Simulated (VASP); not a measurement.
# LaAl2 (Fd-3m) in VASP: further runs

Aim: see how the results for LaAl2 move with the level of theory and the settings. Levels: PBEsol+D3(BJ), LDA, PBEsol. Tasks: single point, relaxation of cell and atoms.

All numbers are computed with VASP 6.6.1; they aren't measurements. Logs are shortened: lines on timing, memory, paths and dates and some standing lists are left out, and cuts for length are marked.

### 1 The cell of the first run

Symmetry: Fd-3m, No. 227, cubic system. Conventional cell: a = 7.944 Å, b = 7.944 Å, c = 7.944 Å, α = 90.00°, β = 90.00°, γ = 90.00°. La (site symmetry -43m) has 12 Al at 3.29 Å and 4 La at 3.44 Å within 4.3 Å. Al (site symmetry -3m) has 6 Al at 2.81 Å and 6 La at 3.29 Å within 3.7 Å.

### 2 Single point, PBEsol+D3(BJ)

INCAR

```
SYSTEM = LaAl2
ALGO = Normal ; EDIFF = 1E-6
ENCUT = 500 ; GGA = PS
GGA_COMPAT = .False. ; ISIF = 2
ISMEAR = -1 ; IVDW = 12
LASPH = .True. ; LCHARG = .False.
LMAXMIX = 6 ; LREAL = .False.
LWAVE = .False. ; NBANDS = 26
NELM = 200 ; PREC = Accurate
SIGMA = 0.1
```

KPOINTS

```
k-points
0
Gamma
  5 5 5
  0 0 0
```

POSCAR

```
LaAl2
1.0
    0.0000000000      3.9717614200      3.9717614200
    3.9717614200      0.0000000000      3.9717614200
    3.9717614200      3.9717614200      0.0000000000
La Al
2 4
Direct
    0.5000000000      0.5000000000      0.5000000000
    0.7500000000      0.7500000000      0.7500000000
    0.1250000000      0.1250000000      0.1250000000
    0.6250000000      0.1250000000      0.1250000000
    0.1250000000      0.6250000000      0.1250000000
    0.1250000000      0.1250000000      0.6250000000
```

Potentials or basis: VASP PAW PBE potentials, release 64 (La, Al).

Run with:

```sh
$ cat potpaw_PBE.64/La/POTCAR potpaw_PBE.64/Al/POTCAR > POTCAR
$ mpirun -np 1 vasp_std > vasp.out
```

OUTCAR:

```text
SYSTEM = LaAl2
   EDIFF = 1E-6
   ENCUT = 500
   GGA = PS
   ISIF = 2
   ISMEAR = -1
   IVDW = 12
   LASPH = .True.
   LREAL = .False.
   NELM = 200
   PREC = Accurate
 IVDW          = 12

 ion  position               nearest neighbor table
   1  0.500  0.500  0.500-   3 3.29   6 3.29   3 3.29   6 3.29   4 3.29   5 3.29   4 3.29   5 3.29
                             5 3.29   3 3.29   4 3.29   6 3.29   2 3.44   2 3.44   2 3.44   2 3.44
   2  0.750  0.750  0.750-   4 3.29   5 3.29   4 3.29   5 3.29   3 3.29   6 3.29   3 3.29   6 3.29
                             3 3.29   6 3.29   5 3.29   4 3.29   1 3.44   1 3.44   1 3.44   1 3.44
   3  0.125  0.125  0.125-   4 2.81   5 2.81   6 2.81   6 2.81   5 2.81   4 2.81   1 3.29   2 3.29
                             1 3.29   2 3.29   1 3.29   2 3.29
   4  0.625  0.125  0.125-   3 2.81   6 2.81   5 2.81   3 2.81   5 2.81   6 2.81   2 3.29   2 3.29
                             1 3.29   1 3.29   2 3.29   1 3.29
   5  0.125  0.625  0.125-   3 2.81   6 2.81   3 2.81   4 2.81   6 2.81   4 2.81   2 3.29   2 3.29
                             1 3.29   1 3.29   1 3.29   2 3.29
   6  0.125  0.125  0.625-   3 2.81   3 2.81   4 2.81   5 2.81   5 2.81   4 2.81   1 3.29   2 3.29
                             1 3.29   2 3.29   1 3.29   2 3.29

  LATTYP: Found a face centered cubic cell.
 ALAT       =     7.9435228400

  Lattice vectors:

 A1 = (   0.0000000000,   3.9717614200,   3.9717614200)
 A2 = (   3.9717614200,   0.0000000000,   3.9717614200)
 A3 = (   3.9717614200,   3.9717614200,   0.0000000000)

Analysis of symmetry for initial positions (statically):
=====================================================================
 Subroutine PRICEL returns:
 Original cell was already a primitive cell.

 Routine SETGRP: Setting up the symmetry group for a
 face centered cubic supercell.

 Subroutine GETGRP returns: Found 48 space group operations
 (whereof 24 operations were pure point group operations)
 out of a pool of 48 trial point group operations.

The static configuration has the point symmetry T_d .
 The point group associated with its full space group is O_h .

Analysis of symmetry for dynamics (positions and initial velocities):
=====================================================================
 Subroutine PRICEL returns:
 Original cell was already a primitive cell.

 Routine SETGRP: Setting up the symmetry group for a
 face centered cubic supercell.

 Subroutine GETGRP returns: Found 48 space group operations
 (whereof 24 operations were pure point group operations)
 out of a pool of 48 trial point group operations.

The dynamic configuration has the point symmetry T_d .
 The point group associated with its full space group is O_h .

 Subroutine INISYM returns: Found 48 space group operations
[... 96 lines left out ...]
   ISIF   =      2    stress and relaxation
   ISYM   =      2    0-nonsym 1-usesym 2-fastsym
   POTIM  = 0.5000    time-step for ionic-motion
   TEBEG  =    0.0;   TEEND  =   0.0 temperature during run
   PSTRESS=    0.0 pullay stress
   NELECT =      34.0000    total number of electrons
   NUPDOWN=      -1.0000    fix difference up-down
   EMIN   =  10.00;   EMAX   =-10.00  energy-range for DOS
   EFERMI =   0.00;   METHOD = LEGACY
   ISMEAR =    -1;   SIGMA  =   0.10  broadening in eV -4-tet -1-fermi 0-gaus
   EFERMI_NEDOS =   21; number of points for ismear=-14 and -15
   IALGO  =     38    algorithm
   IMIX   =      4    mixing-type and parameters
     AMIX     =   0.40;   BMIX     =  1.00
     AMIX_MAG =   1.60;   BMIX_MAG =  1.00
  volume/ion in A,a.u.               =      20.88       140.94
  Fermi-wavevector in a.u.,A,eV,Ry     =   1.059842  2.002812 15.282963  1.123266
  Thomas-Fermi vector in A             =   2.195202
   LORBIT       =      0    0 simple, 1 ext, 2 COOP (PROOUT), +10 PAW based schemes
   GGA     = PS    functional components
   LHFCALC =     F    Hartree Fock is set to
   AEXX    =    0.0000 exact exchange contribution
   IVDW    =    12    specifies the selected vdW correction
   LEPSILON=     F    determine dielectric tensor
   LRPA    =     F    only Hartree local field effects (RPA)
 non-spin polarized calculation
  energy-cutoff  :      500.00
  volume of cell :      125.31
 maximum number of plane-waves:      3199
 NGX is ok and might be reduce to    42
   NGX = 21   NGY = 21   NGZ = 21

 number of electron      33.9999998 magnetization

 Free energy of the ion-electron system (eV)
  ---------------------------------------------------
  ext. energy  EPLUGINS =         0.00000000
  ---------------------------------------------------
  free energy    TOTEN  =       -30.06067167 eV

  energy without entropy =      -29.94803244  energy(sigma->0) =      -30.00435206

 E-fermi :   8.7802     XC(G=0): -10.4452

 val. band max:        8.7063541111   @ k =   0.4000   0.0000   0.0000
 cond. band min:       8.8038346978   @ k =  -0.2000   0.2000   0.0000
 fundamental gap:      0.0974805866
 Fermi energy:         8.7802156965

 k-point     1 :       0.0000    0.0000    0.0000
  band No.  band energies     occupation
      1     -23.6531      2.00000
      2     -23.3019      2.00000
      3      -7.7407      2.00000
      4      -7.7407      2.00000
      5      -7.7407      2.00000
      6      -7.0349      2.00000
[... 279 lines left out ...]
     25      11.1326      0.00000
     26      11.1613      0.00000

------------------------ aborting loop because EDIFF is reached ----------------------------------------

 Edisp (eV)   -2.55285

 E8    (eV) :    -1.8553

  FORCE on cell =-STRESS in cart. coord.  units (eV):
  Direction    XX          YY          ZZ          XY          YZ          ZX
  --------------------------------------------------------------------------------------
  -------------------------------------------------------------------------------------
  Total       0.04506     0.04506     0.04506    -0.00000     0.00000    -0.00000
  in kB       0.57616     0.57616     0.57616    -0.00000     0.00000    -0.00000
  external pressure =        0.58 kB  Pullay stress =        0.00 kB

 VOLUME and BASIS-vectors are now :
 -----------------------------------------------------------------------------
  energy-cutoff  :      500.00
  volume of cell :      125.31
      direct lattice vectors                 reciprocal lattice vectors
     0.000000000  3.971761420  3.971761420    -0.125888730  0.125888730  0.125888730
     3.971761420  0.000000000  3.971761420     0.125888730 -0.125888730  0.125888730
     3.971761420  3.971761420  0.000000000     0.125888730  0.125888730 -0.125888730

 POSITION                                       TOTAL-FORCE (eV/Angst)
 -----------------------------------------------------------------------------------
      3.97176      3.97176      3.97176        -0.000000     -0.000000     -0.000000
      5.95764      5.95764      5.95764         0.000000      0.000000      0.000000
      0.99294      0.99294      0.99294        -0.000000     -0.000000     -0.000000
      0.99294      2.97882      2.97882        -0.000000     -0.000000     -0.000000
      2.97882      0.99294      2.97882        -0.000000     -0.000000     -0.000000
      2.97882      2.97882      0.99294        -0.000000     -0.000000     -0.000000
 -----------------------------------------------------------------------------------
    total drift:                               -0.000000     -0.000000     -0.000000

  FREE ENERGIE OF THE ION-ELECTRON SYSTEM (eV)
  ---------------------------------------------------
  free  energy   TOTEN  =       -32.6135172865 eV

  energy  without entropy=      -32.5008780552  energy(sigma->0) =      -32.55719767
```

stdout:

```text
POSCAR found type information on POSCAR LaAl
 POSCAR found :  2 types and       6 ions
 scaLAPACK will be used
 -----------------------------------------------------------------------------
|                                                                             |
|                                                                             |
|     You enforced a specific xc type in the INCAR file but a different       |
|     I HOPE YOU KNOW WHAT YOU ARE DOING!                                     |
|                                                                             |
 -----------------------------------------------------------------------------

 LDA part: xc-table for (Slater+PW92), standard interpolation
 POSCAR, INCAR and KPOINTS ok, starting setup
 FFT: planning ... GRIDC
 FFT: planning ... GRID_SOFT
 FFT: planning ... GRID
 WAVECAR not read
 entering main loop
```

Run time: 61 s. Hardware: 1 thread of Intel Xeon Platinum 8488C (Sapphire Rapids), shared host; peak memory 0.27 GiB.

What came out:

```
Free energy                : -32.6135 eV
Pressure                   : 0.1 GPa
Band gap on the k mesh     : zero (bands 17 and 18 overlap by 2.27 eV)
Dispersion energy per atom : -0.425 eV
```

Levels at points of the mesh, in eV from the Fermi level:
| k point | band 14 | band 15 | band 16 | band 17 | band 18 | band 19 | band 20 | band 21 |
| --- | --- | --- | --- | --- | --- | --- | --- | --- |
| (0.00, 0.00, 0.00) | -2.55 | -2.55 | -1.98 | -1.98 | -1.98 | 1.40 | 2.13 | 2.13 |

Caveat: the PAW data sets were made with another functional, which shifts forces and pressure a little; spin-orbit coupling is left out, which moves the levels of the heavy elements.

### 3 Single point, LDA

This run uses another cell than the first one, of 21.26 Å³/atom.

INCAR

```
SYSTEM = LaAl2
  ALGO = Normal
  EDIFF = 1E-6
  ENCUT = 500
  GGA_COMPAT = .FALSE.
  ISIF = 2
  ISMEAR = -1
  LASPH = .TRUE.
  LCHARG = .FALSE.
  LMAXMIX = 6
  LREAL = .FALSE.
  LWAVE = .FALSE.
  NBANDS = 26
  NELM = 200
  PREC = Accurate
  SIGMA = 0.1
```

KPOINTS

```
k-points
0
G
  5 5 5
  0 0 0
```

Edit POSCAR of step 2 so:

```diff
@@ -2,5 +2,5 @@
 1.0
-    0.0000000000      3.9717614200      3.9717614200
-    3.9717614200      0.0000000000      3.9717614200
-    3.9717614200      3.9717614200      0.0000000000
+    0.0000000000      3.9951811942      3.9951811942
+    3.9951811942      0.0000000000      3.9951811942
+    3.9951811942      3.9951811942      0.0000000000
 La Al
```

Potentials or basis: VASP PAW LDA potentials, release 64 (La, Al).

Run with:

```sh
$ cat potpaw_LDA.64/La/POTCAR potpaw_LDA.64/Al/POTCAR > POTCAR
$ mpirun -np 1 vasp_std > vasp.out
```

OUTCAR:

```text
SYSTEM = LaAl2
   EDIFF = 1E-6
   ENCUT = 500
   ISIF = 2
   ISMEAR = -1
   LASPH = .TRUE.
   LREAL = .FALSE.
   NELM = 200
   PREC = Accurate

 ion  position               nearest neighbor table
   1  0.500  0.500  0.500-   3 3.31   5 3.31   6 3.31   3 3.31   4 3.31   6 3.31   3 3.31   4 3.31
                             5 3.31   4 3.31   5 3.31   6 3.31   2 3.46   2 3.46   2 3.46   2 3.46
   2  0.750  0.750  0.750-   4 3.31   5 3.31   6 3.31   3 3.31   4 3.31   5 3.31   3 3.31   4 3.31
                             6 3.31   3 3.31   5 3.31   6 3.31   1 3.46   1 3.46   1 3.46   1 3.46
   3  0.125  0.125  0.125-   4 2.83   5 2.83   6 2.83   6 2.83   5 2.83   4 2.83   1 3.31   2 3.31
                             1 3.31   2 3.31   1 3.31   2 3.31
   4  0.625  0.125  0.125-   3 2.83   6 2.83   5 2.83   3 2.83   5 2.83   6 2.83   2 3.31   1 3.31
                             1 3.31   2 3.31   2 3.31   1 3.31
   5  0.125  0.625  0.125-   3 2.83   6 2.83   3 2.83   4 2.83   6 2.83   4 2.83   2 3.31   1 3.31
                             2 3.31   2 3.31   1 3.31   1 3.31
   6  0.125  0.125  0.625-   3 2.83   3 2.83   4 2.83   5 2.83   5 2.83   4 2.83   1 3.31   2 3.31
                             1 3.31   2 3.31   1 3.31   2 3.31

  LATTYP: Found a face centered cubic cell.
 ALAT       =     7.9903623884

  Lattice vectors:

 A1 = (   0.0000000000,   3.9951811942,   3.9951811942)
 A2 = (   3.9951811942,   0.0000000000,   3.9951811942)
 A3 = (   3.9951811942,   3.9951811942,   0.0000000000)

Analysis of symmetry for initial positions (statically):
=====================================================================
 Subroutine PRICEL returns:
 Original cell was already a primitive cell.

 Routine SETGRP: Setting up the symmetry group for a
 face centered cubic supercell.

 Subroutine GETGRP returns: Found 48 space group operations
 (whereof 24 operations were pure point group operations)
 out of a pool of 48 trial point group operations.

The static configuration has the point symmetry T_d .
 The point group associated with its full space group is O_h .

Analysis of symmetry for dynamics (positions and initial velocities):
=====================================================================
 Subroutine PRICEL returns:
 Original cell was already a primitive cell.

[... 128 lines left out ...]
   AEXX    =    0.0000 exact exchange contribution
   IVDW    =     0    specifies the selected vdW correction
   LEPSILON=     F    determine dielectric tensor
   LRPA    =     F    only Hartree local field effects (RPA)
 non-spin polarized calculation
  energy-cutoff  :      500.00
  volume of cell :      127.54
 maximum number of plane-waves:      3287
 NGX is ok and might be reduce to    42
   NGX = 21   NGY = 21   NGZ = 21

 number of electron      34.0000000 magnetization

 Free energy of the ion-electron system (eV)
  ---------------------------------------------------
  ext. energy  EPLUGINS =         0.00000000
  ---------------------------------------------------
  free energy    TOTEN  =       -30.99516762 eV

  energy without entropy =      -30.87855745  energy(sigma->0) =      -30.93686253

 E-fermi :   8.4839     XC(G=0): -10.4568

 val. band max:        8.4037461572   @ k =   0.4000   0.0000   0.0000
 cond. band min:       8.5030939694   @ k =  -0.2000   0.2000   0.0000
 fundamental gap:      0.0993478122
 Fermi energy:         8.4838962624

 k-point     1 :       0.0000    0.0000    0.0000
  band No.  band energies     occupation
      1     -23.9128      2.00000
      2     -23.5816      2.00000
      3      -8.0207      2.00000
      4      -8.0207      2.00000
      5      -8.0207      2.00000
      6      -7.3400      2.00000
[... 279 lines left out ...]
     25      10.5577      0.00000
     26      10.6043      0.00000

------------------------ aborting loop because EDIFF is reached ----------------------------------------

  FORCE on cell =-STRESS in cart. coord.  units (eV):
  Direction    XX          YY          ZZ          XY          YZ          ZX
  --------------------------------------------------------------------------------------
  -------------------------------------------------------------------------------------
  Total        0.0057471      0.0057471      0.0057471      0.0000000      0.0000000     -0.0000000
  in kB        0.0721976      0.0721976      0.0721976      0.0000000      0.0000000     -0.0000000
  external PRESSURE =       0.0721976 kB  Pullay stress =       0.0000000 kB

 VOLUME and BASIS-vectors are now :
 -----------------------------------------------------------------------------
  energy-cutoff  :      500.00
  volume of cell :      127.54
      direct lattice vectors                 reciprocal lattice vectors
     0.000000000  3.995181194  3.995181194    -0.125150769  0.125150769  0.125150769
     3.995181194  0.000000000  3.995181194     0.125150769 -0.125150769  0.125150769
     3.995181194  3.995181194  0.000000000     0.125150769  0.125150769 -0.125150769

 POSITION                                       TOTAL-FORCE (eV/Angst)
 -----------------------------------------------------------------------------------
      3.99518      3.99518      3.99518         0.000000      0.000000      0.000000
      5.99277      5.99277      5.99277        -0.000000     -0.000000     -0.000000
      0.99880      0.99880      0.99880         0.000000      0.000000     -0.000000
      0.99880      2.99639      2.99639         0.000000      0.000000     -0.000000
      2.99639      0.99880      2.99639         0.000000      0.000000      0.000000
      2.99639      2.99639      0.99880         0.000000      0.000000      0.000000
 -----------------------------------------------------------------------------------
    total drift:                               -0.000000     -0.000000     -0.000000

  FREE ENERGIE OF THE ION-ELECTRON SYSTEM (eV)
  ---------------------------------------------------
  free  energy   TOTEN  =       -30.9951676158 eV

  energy  without entropy=      -30.8785574502  energy(sigma->0) =      -30.93686253
```

OSZICAR:

```text
N       E                     dE             d eps       ncg     rms          rms(c)
DAV:   1     0.311025269587E+03    0.31103E+03   -0.11630E+04   520   0.157E+03
DAV:   2     0.143831113228E+02   -0.29664E+03   -0.28803E+03   784   0.283E+02
DAV:   3    -0.276671871550E+02   -0.42050E+02   -0.40543E+02   836   0.140E+02
DAV:   4    -0.309299647671E+02   -0.32628E+01   -0.28883E+01  1030   0.332E+01
DAV:   5    -0.312019066242E+02   -0.27194E+00   -0.26156E+00   856   0.840E+00    0.529E+00
DAV:   6    -0.310724759581E+02    0.12943E+00   -0.55246E-01   984   0.415E+00    0.289E+00
DAV:   7    -0.310023648172E+02    0.70111E-01   -0.51806E-02   840   0.130E+00    0.758E-01
DAV:   8    -0.309950571020E+02    0.73077E-02   -0.13522E-02  1040   0.756E-01    0.226E-01
DAV:   9    -0.309951896320E+02   -0.13253E-03   -0.10282E-03   864   0.185E-01    0.124E-01
DAV:  10    -0.309951686938E+02    0.20938E-04   -0.21287E-04  1000   0.122E-01    0.162E-02
DAV:  11    -0.309951677034E+02    0.99044E-06   -0.18357E-05   840   0.275E-02    0.414E-03
DAV:  12    -0.309951676158E+02    0.87632E-07   -0.19933E-06   640   0.107E-02
   1 F= -.30995168E+02 E0= -.30936863E+02  d E =-.116610E+00
```

stdout:

```text
POSCAR found type information on POSCAR LaAl
 POSCAR found :  2 types and       6 ions
 scaLAPACK will be used
 LDA part: xc-table for (Slater(with rela. corr.)+CA(PZ))
 , standard interpolation
 POSCAR, INCAR and KPOINTS ok, starting setup
 FFT: planning ... GRIDC
 FFT: planning ... GRID_SOFT
 FFT: planning ... GRID
 WAVECAR not read
 entering main loop
```

Run time: 40 s. Hardware: 1 thread of Intel Xeon Platinum 8488C (Sapphire Rapids), shared host; peak memory 0.22 GiB.

Results:

* Free energy: -30.9952 eV
* Pressure: 0.0 GPa
* Band gap on the k mesh: zero (bands 17 and 18 overlap by 2.22 eV)

Levels at points of the mesh, in eV from the Fermi level:
```
           k point  band 13  band 14  band 15  band 16  band 17  band 18  band 19  band 20  band 21  band 22
(0.00, 0.00, 0.00)    -2.96    -2.47    -2.47    -1.95    -1.95    -1.95     1.29     1.87     1.87     1.87
```

Caveat: spin-orbit coupling is left out, which moves the levels of the heavy elements.

[end of part 1 of 2]
